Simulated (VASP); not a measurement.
# Mg24AsH47 (a cell with a defect) in VASP: a series of runs, part 2 of 2

VASP 6.6.1. Earlier steps stand in the parts before.

## (3) Single point, HSE06, collinear spin

POSCAR reads:

```
Mg24AsH47
1.0
    8.9543703100      0.0000000000      0.0000000000
    0.0000000000      8.9543703100      0.0000000000
    0.0000000000      0.0000000000      9.0232221000
Mg H As
24 47 1
Direct
    0.2579180880      0.2425541893      0.1648866227
   -0.0012041545      0.0084127841     -0.0005198658
    0.2554069666      0.2441569514      0.4997451398
   -0.0021231283     -0.0012101293      0.3277077215
    0.2579811619      0.2423915052      0.8345272870
   -0.0028337055     -0.0001647543      0.6712130955
    0.2495347970      0.7533277170      0.1693467906
    0.0044791752      0.4994966862     -0.0006262611
    0.2355465302      0.7882575130      0.4999481464
    0.0229161261      0.5087210162      0.3383065951
    0.2492736392      0.7537028764      0.8304769549
    0.0234518363      0.5083942569      0.6602834142
    0.7505972961      0.2524183332      0.1655956495
    0.5072132212     -0.0148344527     -0.0005099263
    0.7966658687      0.2774204661      0.4993704596
    0.5011331762      0.0165748157      0.3301410825
    0.7502224174      0.2527097709      0.8332107558
    0.5017415972      0.0155746524      0.6688418776
    0.7522992732      0.7437120041      0.1676167030
    0.4943501157      0.5069223489     -0.0007607332
    0.7414251605      0.7464391016      0.4993839561
    0.5052921548      0.4741045054      0.3287235852
    0.7525632263      0.7435408324      0.8311976424
    0.5042976675      0.4746705381      0.6696763710
    0.3553345786      0.3417186555     -0.0003298686
    0.3945836296      0.0744751897      0.1523315491
    0.1453346132      0.1666493634     -0.0004375290
    0.1135455931      0.4097492716      0.1663419852
    0.4028311008      0.2782472696      0.3103357301
    0.3926413979      0.0829206364      0.4999598595
    0.1498136277      0.1581928213      0.3322672760
    0.0185386418      0.3534905383      0.4993105834
    0.4019584329      0.2794117528      0.6888563723
    0.3950489139      0.0746174848      0.8462475682
    0.1494601094      0.1585464883      0.6670448421
    0.1139924004      0.4099382389      0.8324661107
    0.3556929168      0.8342204971     -0.0003454843
    0.3982383919      0.5931623258      0.1649406040
    0.1515125926      0.6573870320     -0.0001932872
    0.1091439810      0.9264962560      0.1571794580
    0.3461174049      0.8593619400      0.3307631512
    0.0993899919      0.7165966629      0.3111410340
    0.0965101204      0.9325837123      0.4999128417
    0.3466468197      0.8587182586      0.6687083886
    0.3975513357      0.5929660502      0.8335756296
    0.1004351702      0.7154350220      0.6880856628
    0.1086067910      0.9264187583      0.8413208062
    0.8574823773      0.3411696575     -0.0006151546
    0.9014066711      0.1013895478      0.1659569594
    0.6533462855      0.1494646819     -0.0005669114
    0.6065838188      0.4085351436      0.1545532156
    0.8449580759      0.3669352723      0.3139047260
    0.8978350375      0.0917201498      0.4992672722
    0.6630700014      0.1551915820      0.3344757150
    0.6208020536      0.4007978824      0.4995646442
    0.8452832696      0.3666154705      0.6848879327
    0.9010390758      0.1015716825      0.8332850988
    0.6627955567      0.1551721442      0.6644891488
    0.6063421498      0.4088947648      0.8437645115
    0.8494203124      0.8481357275     -0.0005576524
    0.9007453166      0.5914557822      0.1628162304
    0.6484278341      0.6583453984     -0.0006714114
    0.6026300435      0.8993236129      0.1706095816
    0.8431860373      0.8496037433      0.3327304555
    0.9034293351      0.6010067390      0.4995163694
    0.6466059980      0.6474188458      0.3319728143
    0.5934685780      0.9041734534      0.4992924687
    0.8434567014      0.8495310813      0.6661422328
    0.9008945687      0.5912895200      0.8358763790
    0.6463700358      0.6476191664      0.6667856620
    0.6029098867      0.8991585140      0.8285404389
    0.2855367334      0.5215832208      0.4982063527
```

INCAR.step1 reads:

```
  PREC = Accurate
  ENCUT = 520
  EDIFF = 1E-5
  ISMEAR = -1
  SIGMA = 0.01
  LREAL = Auto
  LASPH = T
  NELM = 150
  ALGO = Normal
  ISIF = 2
  LWAVE = T
  LCHARG = F
  ISPIN = 2
  MAGMOM = 0 0 0 0 0 0 0 0.01 0 0 0 0 0 0 0 0 0 0 0 0 0 0 0 0 0 -0.01 0 0 -0.03 0 0 0 -0.04 -0.01 0 0 0 -0.02 0 -0.01 0 -0.04 0.01 0 -0.02 -0.03 -0.01 0 0 0 0 0 0 0 0 0 0 0 0 0 -0.01 0 0 0 0 0 0 0 -0.01 0 0 -0.31
  LORBIT = 11
  NUPDOWN = 0.0
  NBANDS = 96
  GGA = PE
  NELECT = 102.0
  LUSENCCL = F
```

INCAR.step2 reads:

```
  PREC = Accurate
  ENCUT = 520
  EDIFF = 1E-6
  ISMEAR = -1
  SIGMA = 0.01
  LREAL = Auto
  LASPH = T
  NELM = 150
  ALGO = Normal
  ISIF = 2
  LWAVE = F
  LCHARG = F
  ISPIN = 2
  MAGMOM = 0 0 0 0 0 0 0 0.01 0 0 0 0 0 0 0 0 0 0 0 0 0 0 0 0 0 -0.01 0 0 -0.03 0 0 0 -0.04 -0.01 0 0 0 -0.02 0 -0.01 0 -0.04 0.01 0 -0.02 -0.03 -0.01 0 0 0 0 0 0 0 0 0 0 0 0 0 -0.01 0 0 0 0 0 0 0 -0.01 0 0 -0.31
  LORBIT = 11
  NUPDOWN = 0.0
  GGA = PE
  LHFCALC = T
  HFSCREEN = 0.2079
  PRECFOCK = Fast
  NBANDS = 96
  ISTART = 1
  NELECT = 102.0
  LUSENCCL = F
```

KPOINTS reads:

```
regular mesh
0
Gamma
  1 1 1
```

Potentials or basis: VASP PAW PBE potentials, release 64 (Mg, H, As).

Command:

```
$ cat potpaw_PBE.64/Mg/POTCAR potpaw_PBE.64/H/POTCAR potpaw_PBE.64/As/POTCAR > POTCAR
$ cp INCAR.step1 INCAR
$ mpirun -np 1 vasp_gam > vasp.out
$ cp INCAR.step2 INCAR
$ mpirun -np 1 vasp_gam > vasp.out
```

OUTCAR:

```text
PREC = Accurate
   ENCUT = 520
   EDIFF = 1E-6
   ISMEAR = -1
   LREAL = Auto
   LASPH = T
   NELM = 150
   ISIF = 2
   ISPIN = 2
   LORBIT = 11
   NUPDOWN = 0.0
   GGA = PE
   LHFCALC = T
   HFSCREEN = 0.2079
   PRECFOCK = Fast
   ISTART = 1
   NELECT = 102.0

 ion  position               nearest neighbor table
   1  0.258  0.243  0.165-  29 1.87  27 1.92  25 1.94  26 1.94  31 1.95  28 1.98   5 2.98   3 3.02
                            16 3.33  22 3.38   2 3.47  20 3.51   4 3.51  14 3.54  10 3.54   8 3.56
[... 586 lines left out ...]
      8.94359      0.07533      9.01853         0.033773     -0.002055      0.000627
      2.28701      2.18627      4.50931         0.007503     -0.011762     -0.000286
      8.93536      8.94353      2.95698         0.003320      0.009571      0.006095
      2.31006      2.17046      7.53013         0.018365     -0.007245     -0.002262
      8.92900      8.95290      6.05650         0.004413      0.007742     -0.007753
[... 64 lines left out ...]
      5.39868      8.05140      7.47610         0.001234      0.008977      0.024917
      2.55680      4.67045      4.49543         0.072811      0.018023      0.001885
 -----------------------------------------------------------------------------------
    total drift:                               -0.030760      0.011751      0.011859

  FREE ENERGIE OF THE ION-ELECTRON SYSTEM (eV)
  ---------------------------------------------------
  free  energy   TOTEN  =      -234.3003440845 eV

  energy  without entropy=     -234.3003440845  energy(sigma->0) =     -234.30034408

 total charge

# of ion       s       p       d       tot
------------------------------------------
    1        0.152   0.162   0.044   0.358
    2        0.154   0.168   0.046   0.368
    3        0.152   0.154   0.046   0.352
    4        0.146   0.156   0.044   0.346
    5        0.152   0.162   0.044   0.359
    6        0.146   0.156   0.044   0.347
[... 64 lines left out ...]
   71        0.580   0.002   0.000   0.582
   72        1.221   1.842   0.010   3.074
--------------------------------------------------
tot         32.029   5.753   1.067  38.849

 magnetization (x)

# of ion       s       p       d       tot
------------------------------------------
    1       -0.000  -0.000   0.000  -0.000
    2        0.000   0.000   0.000   0.000
    3        0.000  -0.000  -0.000   0.000
    4       -0.000  -0.000  -0.000  -0.000
    5       -0.000  -0.000  -0.000  -0.000
    6       -0.000   0.000  -0.000  -0.000
[... 64 lines left out ...]
   71       -0.000   0.000   0.000  -0.000
   72       -0.000   0.000  -0.000   0.000
--------------------------------------------------
tot         -0.000   0.000   0.000   0.000
```

OUTCAR.step1:

```text
PREC = Accurate
   ENCUT = 520
   EDIFF = 1E-5
   ISMEAR = -1
   LREAL = Auto
   LASPH = T
   NELM = 150
[... 742 lines left out ...]
   71        0.578   0.002   0.000   0.581
   72        1.204   1.799   0.011   3.014
--------------------------------------------------
tot         32.005   5.709   1.059  38.773

 magnetization (x)

# of ion       s       p       d       tot
------------------------------------------
    1       -0.000  -0.000   0.000  -0.000
    2        0.000   0.000   0.000   0.000
    3        0.000  -0.000  -0.000   0.000
    4        0.000   0.000   0.000   0.000
    5       -0.000  -0.000  -0.000  -0.000
    6        0.000   0.000   0.000   0.000
[... 64 lines left out ...]
   71       -0.000   0.000   0.000  -0.000
   72        0.000  -0.000  -0.000  -0.000
--------------------------------------------------
tot          0.000  -0.000   0.000  -0.000
```

Wall time 8.5 min (1 × NVIDIA H100 80GB with 1 thread of Intel Xeon Platinum 8481C at 2.70GHz (Sapphire Rapids), shared host); peak memory 1.6 GiB.

Results:

```yaml
Free_energy: -234.3003 eV
Largest_force: 0.085 eV/Å
Net_moment: 0.00 μB per cell
Valence_electrons_inside_the_program's_atomic_spheres: Mg 0.36, 0.37, 0.35, 0.39, 0.33, 0.34 (each value once); H 0.58, 0.59, 0.57, 0.61 (each value once); As 3.07
```

Forces on the atoms (eV/Å):
```
Mg   0.018 -0.008  0.001
Mg   0.034 -0.002  0.001
Mg   0.008 -0.012  0.000
Mg   0.003  0.010  0.006
Mg   0.018 -0.007 -0.002
Mg   0.004  0.008 -0.008
Mg  -0.018  0.004  0.004
Mg  -0.011  0.013  0.000
Mg  -0.013 -0.012  0.000
Mg  -0.014 -0.004  0.027
Mg  -0.018  0.002 -0.005
Mg  -0.014 -0.003 -0.027
Mg   0.022  0.025  0.013
Mg  -0.038  0.010  0.000
Mg   0.044  0.036  0.000
Mg  -0.002 -0.016  0.009
Mg   0.022  0.025 -0.013
Mg  -0.002 -0.015 -0.010
Mg  -0.002 -0.006  0.004
Mg   0.005 -0.006  0.001
Mg   0.006 -0.001  0.000
Mg  -0.013 -0.009 -0.005
Mg  -0.002 -0.006 -0.004
Mg  -0.013 -0.010  0.006
H    0.003 -0.016  0.000
H    0.033  0.004 -0.009
H    0.014  0.002 -0.001
H   -0.015  0.011  0.006
H   -0.043  0.036 -0.064
H    0.012  0.012 -0.001
H    0.019  0.013 -0.012
H   -0.059  0.035  0.001
H   -0.044  0.036  0.062
H    0.031  0.004  0.009
H    0.020  0.013  0.012
H   -0.016  0.011 -0.006
H   -0.001 -0.003 -0.001
H    0.013 -0.009 -0.035
H   -0.008  0.015 -0.001
H   -0.043  0.009 -0.014
H   -0.012 -0.021  0.003
H    0.060 -0.028 -0.053
H    0.010 -0.029 -0.001
H   -0.013 -0.019 -0.003
H    0.013 -0.009  0.035
H    0.059 -0.027  0.052
H   -0.040  0.009  0.014
H   -0.010 -0.005  0.000
H    0.001 -0.017 -0.001
H    0.008  0.006  0.001
H   -0.015  0.000  0.008
H   -0.032 -0.066 -0.028
H    0.004  0.028  0.002
H   -0.017 -0.015 -0.050
H   -0.003 -0.007 -0.001
H   -0.032 -0.066  0.028
H    0.002 -0.018  0.000
H   -0.017 -0.016  0.050
H   -0.014 -0.001 -0.008
H    0.003  0.000  0.001
H   -0.009  0.017 -0.028
H    0.009  0.009  0.000
H    0.003  0.008 -0.026
H   -0.006 -0.005 -0.009
H    0.002  0.017  0.000
H    0.017  0.014  0.008
H    0.014 -0.002  0.002
H   -0.007 -0.006  0.009
H   -0.010  0.018  0.029
H    0.017  0.015 -0.007
H    0.001  0.009  0.025
As   0.073  0.018  0.002
```

Caveat: the k points lie up to 0.70 Å⁻¹ apart; the cell carries a net charge on a neutralising background, which shifts energy and pressure; the PAW data sets were made with another functional, which shifts forces and pressure a little; the total moment is fixed, so each spin has its own Fermi level.
